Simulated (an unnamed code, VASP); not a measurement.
# Sr2RuO4 in two plane-wave programs, part 2 of 2

Aim: how closely do two programs agree when they are given the same cell, functional and k mesh? The cell is taken from a series of runs on this material, whose earlier steps may have relaxed, scaled, displaced or heated it; both programs get it as it stands.

VASP 6.6.1 and the unnamed code.

So far: Set-up; the unnamed code: single point, PBE; VASP: single point, PBE.

### 3. VASP: single point, PBE (continued)

Level of this step: PBE, no spin polarisation; plane waves and PAW (Ru_pv, Sr_sv, O) (VASP).

Numbers of over 12 decimals in the logs are rounded to 6 here.

Parts of OUTCAR (step 3):

```text
ion  position               nearest neighbor table
   1  0.000  0.000  0.000-  11 1.94  12 1.94  13 1.95  14 1.95   7 2.09   9 2.09   3 3.31   5 3.31
                             4 3.32   6 3.32   5 3.32   3 3.32   4 3.36   6 3.36
   2  0.000  0.500  0.500-  11 1.94  12 1.94  13 1.95  14 1.95   8 2.09  10 2.09   4 3.31   6 3.31
                             3 3.32   5 3.32   6 3.32   4 3.32   3 3.36   5 3.36
   3  0.708  0.000  0.646-   7 2.45  12 2.69  14 2.69  13 2.71  11 2.72   9 2.74   9 2.75  10 2.77
                            10 2.77   1 3.31   2 3.32   1 3.32   2 3.36   5 3.76   6 3.81   5 3.81
   4  0.708  0.500  0.146-   8 2.45  11 2.69  13 2.69  14 2.71  12 2.72  10 2.74  10 2.75   9 2.77
                             9 2.77   2 3.31   1 3.32   2 3.32   1 3.36   6 3.76   5 3.81   6 3.81
   5  0.292  0.000  0.354-   9 2.45  11 2.69  13 2.69  14 2.71  12 2.72   7 2.74   7 2.75   8 2.77
                             8 2.77   1 3.31   2 3.32   1 3.32   2 3.36   3 3.76   4 3.81   3 3.81
   6  0.292  0.500  0.854-  10 2.45  12 2.69  14 2.69  13 2.71  11 2.72   8 2.74   8 2.75   7 2.77
                             7 2.77   2 3.31   1 3.32   2 3.32   1 3.36   4 3.76   3 3.81   4 3.81
   7  0.326  0.000  0.837-   1 2.09   3 2.45   5 2.74   5 2.75   6 2.77   6 2.77
   8  0.326  0.500  0.337-   2 2.09   4 2.45   6 2.74   6 2.75   5 2.77   5 2.77
   9  0.674  0.000  0.163-   1 2.09   5 2.45   3 2.74   3 2.75   4 2.77   4 2.77
  10  0.674  0.500  0.663-   2 2.09   6 2.45   4 2.74   4 2.75   3 2.77   3 2.77
  11  0.000  0.250  0.250-   1 1.94   2 1.94   4 2.69   5 2.69   3 2.72   6 2.72
  12  0.000  0.750  0.750-   1 1.94   2 1.94   3 2.69   6 2.69   5 2.72   4 2.72
  13  0.000  0.250  0.750-   1 1.95   2 1.95   4 2.69   5 2.69   3 2.71   6 2.71
  14  0.000  0.750  0.250-   1 1.95   2 1.95   3 2.69   6 2.69   5 2.71   4 2.71

  LATTYP: Found a triclinic cell.
 ALAT       =     6.9876368115
 B/A-ratio  =     0.7832731691
 C/A-ratio  =     0.7898990003
 COS(alpha) =     0.0028899939
 COS(beta)  =     0.0137464664
 COS(gamma) =     0.3943771493

 Subroutine GETGRP returns: Found  2 space group operations
 (whereof  2 operations were pure point group operations)

The static configuration has the point symmetry S_2 .

 Found    148 irreducible k-points:

   k-points           NKPTS =    148   k-points in BZ     NKDIM =    148   number of bands    NBANDS=     72

   dimension x,y,z NGX =    54 NGY =   42 NGZ =   42
   dimension x,y,z NGXF=   108 NGYF=   84 NGZF=   84

   ENCUT  =  520.0 eV  38.22 Ry    6.18 a.u.  12.96 10.26 10.18*2*pi/ulx,y,z

   NELECT =     116.0000    total number of electrons

 k-points in reciprocal lattice and weights: Automatic mesh
   0.00000000  0.00000000  0.00000000       0.003
   0.16666667 -0.00000000 -0.00000000       0.007
   0.33333333 -0.00000000 -0.00000000       0.007
   0.50000000 -0.00000000  0.00000000       0.003
  -0.00000000  0.16666667 -0.00000000       0.007
   0.16666667  0.16666667 -0.00000000       0.007
   0.33333333  0.16666667  0.00000000       0.007
   0.50000000  0.16666667 -0.00000000       0.007
  -0.33333333  0.16666667 -0.00000000       0.007
[...]
0.33333333  0.50000000  0.50000000       0.007
   0.50000000  0.50000000  0.50000000       0.003

 average (electrostatic) potential at core
       1 -76.3605       2 -76.3605       3 -35.2295       4 -35.2295       5 -35.2295
       6 -35.2295       7 -69.6395       8 -69.6395       9 -69.6395      10 -69.6395
      11 -71.3535      12 -71.3535      13 -71.3096      14 -71.3096

 E-fermi :   4.8004

 k-point     1 :       0.0000    0.0000    0.0000
  band No.  band energies     occupation
    ...
     53       2.9545      2.00000
     54       2.9594      2.00000
     55       3.1076      2.00000
     56       3.8620      1.99998
     57       3.8788      1.99998
     58       5.0560      0.07874
     59       5.2470      0.00750
     60       5.3211      0.00298
     61       5.4971      0.00033
     62       6.3095      0.00000
    ...

 k-point     2 :       0.1667   -0.0000   -0.0000
  band No.  band energies     occupation
    ...
     53       2.8726      2.00000
     54       2.8790      2.00000
     55       3.0219      2.00000
     56       3.9809      1.99993
     57       3.9924      1.99992
     58       5.0557      0.07905
     59       5.2586      0.00650
     60       5.3032      0.00372
     61       5.5132      0.00027
     62       6.4734      0.00000
    ...

 k-point     3 :       0.3333   -0.0000   -0.0000
  band No.  band energies     occupation
    ...
     53       2.7709      2.00000
     54       2.8220      2.00000
     55       3.0260      2.00000
     56       4.1722      1.99922
     57       4.1761      1.99918
     58       5.0550      0.07967
     59       5.2698      0.00565
     60       5.2955      0.00410
     61       5.5141      0.00027
     62       6.6704      0.00000
    ...

  Total        0.5565616      0.2311014      0.8925942     -0.5698019      1.0014496      0.6451891
  in kB        4.5972645      1.9089247      7.3729328     -4.7066303      8.2720915      5.3293378
  external PRESSURE =       4.6263740 kB  Pullay stress =       0.0000000 kB

  energy-cutoff  :      520.00
  volume of cell :      193.97
      direct lattice vectors                 reciprocal lattice vectors
     1.973255690 -1.929541844 -6.403168984     0.000000000 -0.001434996 -0.155740246
     3.913725995  3.891869072 -0.035859808     0.128834747  0.127399751  0.001311967
     3.848155226 -3.891869072  0.035859808     0.128834747 -0.128834747  0.078526107

 POSITION                                       TOTAL-FORCE (eV/Angst)
 -----------------------------------------------------------------------------------
      0.00000      0.00000      0.00000         0.000000     -0.000000      0.000000
      3.88094      0.00000      0.00000         0.000000     -0.000000      0.000000
      3.88295     -3.88027     -4.50771         0.008465      0.014697      0.208178
      3.91574      0.01160     -4.54357         0.008465      0.014697      0.208178
      1.93846     -1.94114     -1.85960        -0.008465     -0.014697     -0.208178
      5.81940     -1.94114     -1.85960        -0.008465     -0.014697     -0.208178
      3.86419     -3.88653     -2.05742        -0.019180     -0.027925      0.097954
      3.89697      0.00534     -2.09328        -0.019180     -0.027925      0.097954
      1.95722     -1.93489     -4.30989         0.019180      0.027925     -0.097954
      5.83816     -1.93489     -4.30989         0.019180      0.027925     -0.097954
      1.94047      0.00000      0.00000         0.000000     -0.000000      0.000000
      5.82141      0.00000      0.00000         0.000000     -0.000000      0.000000
      3.86455     -1.94593      0.01793         0.000000      0.000000      0.000000
      3.89733      1.94593     -0.01793         0.000000     -0.000000      0.000000
 -----------------------------------------------------------------------------------
    total drift:                                0.000000     -0.000000     -0.000000

  FREE ENERGIE OF THE ION-ELECTRON SYSTEM (eV)
  ---------------------------------------------------
  free  energy   TOTEN  =       -94.2002385672 eV

  energy  without entropy=      -94.0482698218  energy(sigma->0) =      -94.12425419

 total charge
# of ion       s       p       d       tot
------------------------------------------
    1        0.343   6.365   5.781  12.489
    2        0.343   6.365   5.781  12.489
    3        2.003   5.795   0.222   8.020
    4        2.003   5.795   0.222   8.020
    5        2.003   5.795   0.222   8.020
    6        2.003   5.795   0.222   8.020
    7        1.555   3.403   0.000   4.958
    8        1.555   3.403   0.000   4.958
    9        1.555   3.403   0.000   4.958
   10        1.555   3.403   0.000   4.958
   11        1.558   3.479   0.000   5.037
   12        1.558   3.479   0.000   5.037
   13        1.557   3.478   0.000   5.035
   14        1.557   3.478   0.000   5.035
--------------------------------------------------
tot         21.147  63.437  12.452  97.036

[... 3 further parts left out ...]
```

The run ends at a pressure of 0.46 GPa, with forces up to 0.21 eV/Å.

### 4. Comparison

Known differences besides the potentials themselves: the data sets hold 120 valence electrons in the unnamed code (on PAW files that the input asks for by source) and 116 in VASP; the cutoff is 930 eV in the unnamed code and 520 eV in VASP. Total energies have different zeros and are not compared.

Forces on 8 of the 14 atoms, those with the largest forces and the largest differences (eV/Å; atoms numbered as in POSCAR):

| atom | unnamed code x, y, z | VASP x, y, z |
| --- | --- | --- |
| Sr3 | 0.008, 0.013, 0.206 | 0.008, 0.015, 0.208 |
| Sr4 | 0.008, 0.013, 0.206 | 0.008, 0.015, 0.208 |
| Sr5 | -0.008, -0.013, -0.206 | -0.008, -0.015, -0.208 |
| Sr6 | -0.008, -0.013, -0.206 | -0.008, -0.015, -0.208 |
| O7 | -0.019, -0.028, 0.091 | -0.019, -0.028, 0.098 |
| O8 | -0.019, -0.028, 0.091 | -0.019, -0.028, 0.098 |
| O9 | 0.019, 0.028, -0.091 | 0.019, 0.028, -0.098 |
| O10 | 0.019, 0.028, -0.091 | 0.019, 0.028, -0.098 |

The forces differ by 2.4 meV/Å r.m.s., which is 3.4 % of the r.m.s. force of 0.072 eV/Å (both taken over all components).

### 5. Summary of results

```json
{
 "r.m.s. force difference (single point, PBE)": "2.4 meV/Å"
}
```

What this shows: The r.m.s. force difference is 2.4 meV/Å (single point, PBE), within the 12 meV/Å picked in this series as the mark of a large difference. The data sets hold unlike numbers of valence electrons (120 in the unnamed code and 116 in VASP), so part of the differences may come from the potentials. How closely two codes agree says nothing of how well the functional describes the real material.

Wall times of the underlying runs (PBE, Sr2RuO4, 14 atoms, k-mesh 6×6×8), on shared hosts:

| program | run | cutoff | hardware | wall time |
| --- | --- | --- | --- | --- |
| VASP | SCF | 520 eV | 4 MPI ranks of Intel Xeon Platinum 8488C (Sapphire Rapids) | not given |
| unnamed code | SCF and core-level binding energies | 930 eV | 4 threads of Intel Xeon Platinum 8559C (Emerald Rapids) | 3.2 min |

[Lines on the potential files, build, host, timing and source positions are cut from VASP's logs without a mark.]

[Logs are printed without paths, hosts, clocks, repeated set-up lines and the standing remarks that a program may print on its own settings, such as how far it seeks lower states.]

[Hosts, paths, dates, database ids (printed as entryN), source tags and the programs' standing remarks are cut or masked in the printed files.]

[VASP runs that did not converge can be left out without a line of their own.]
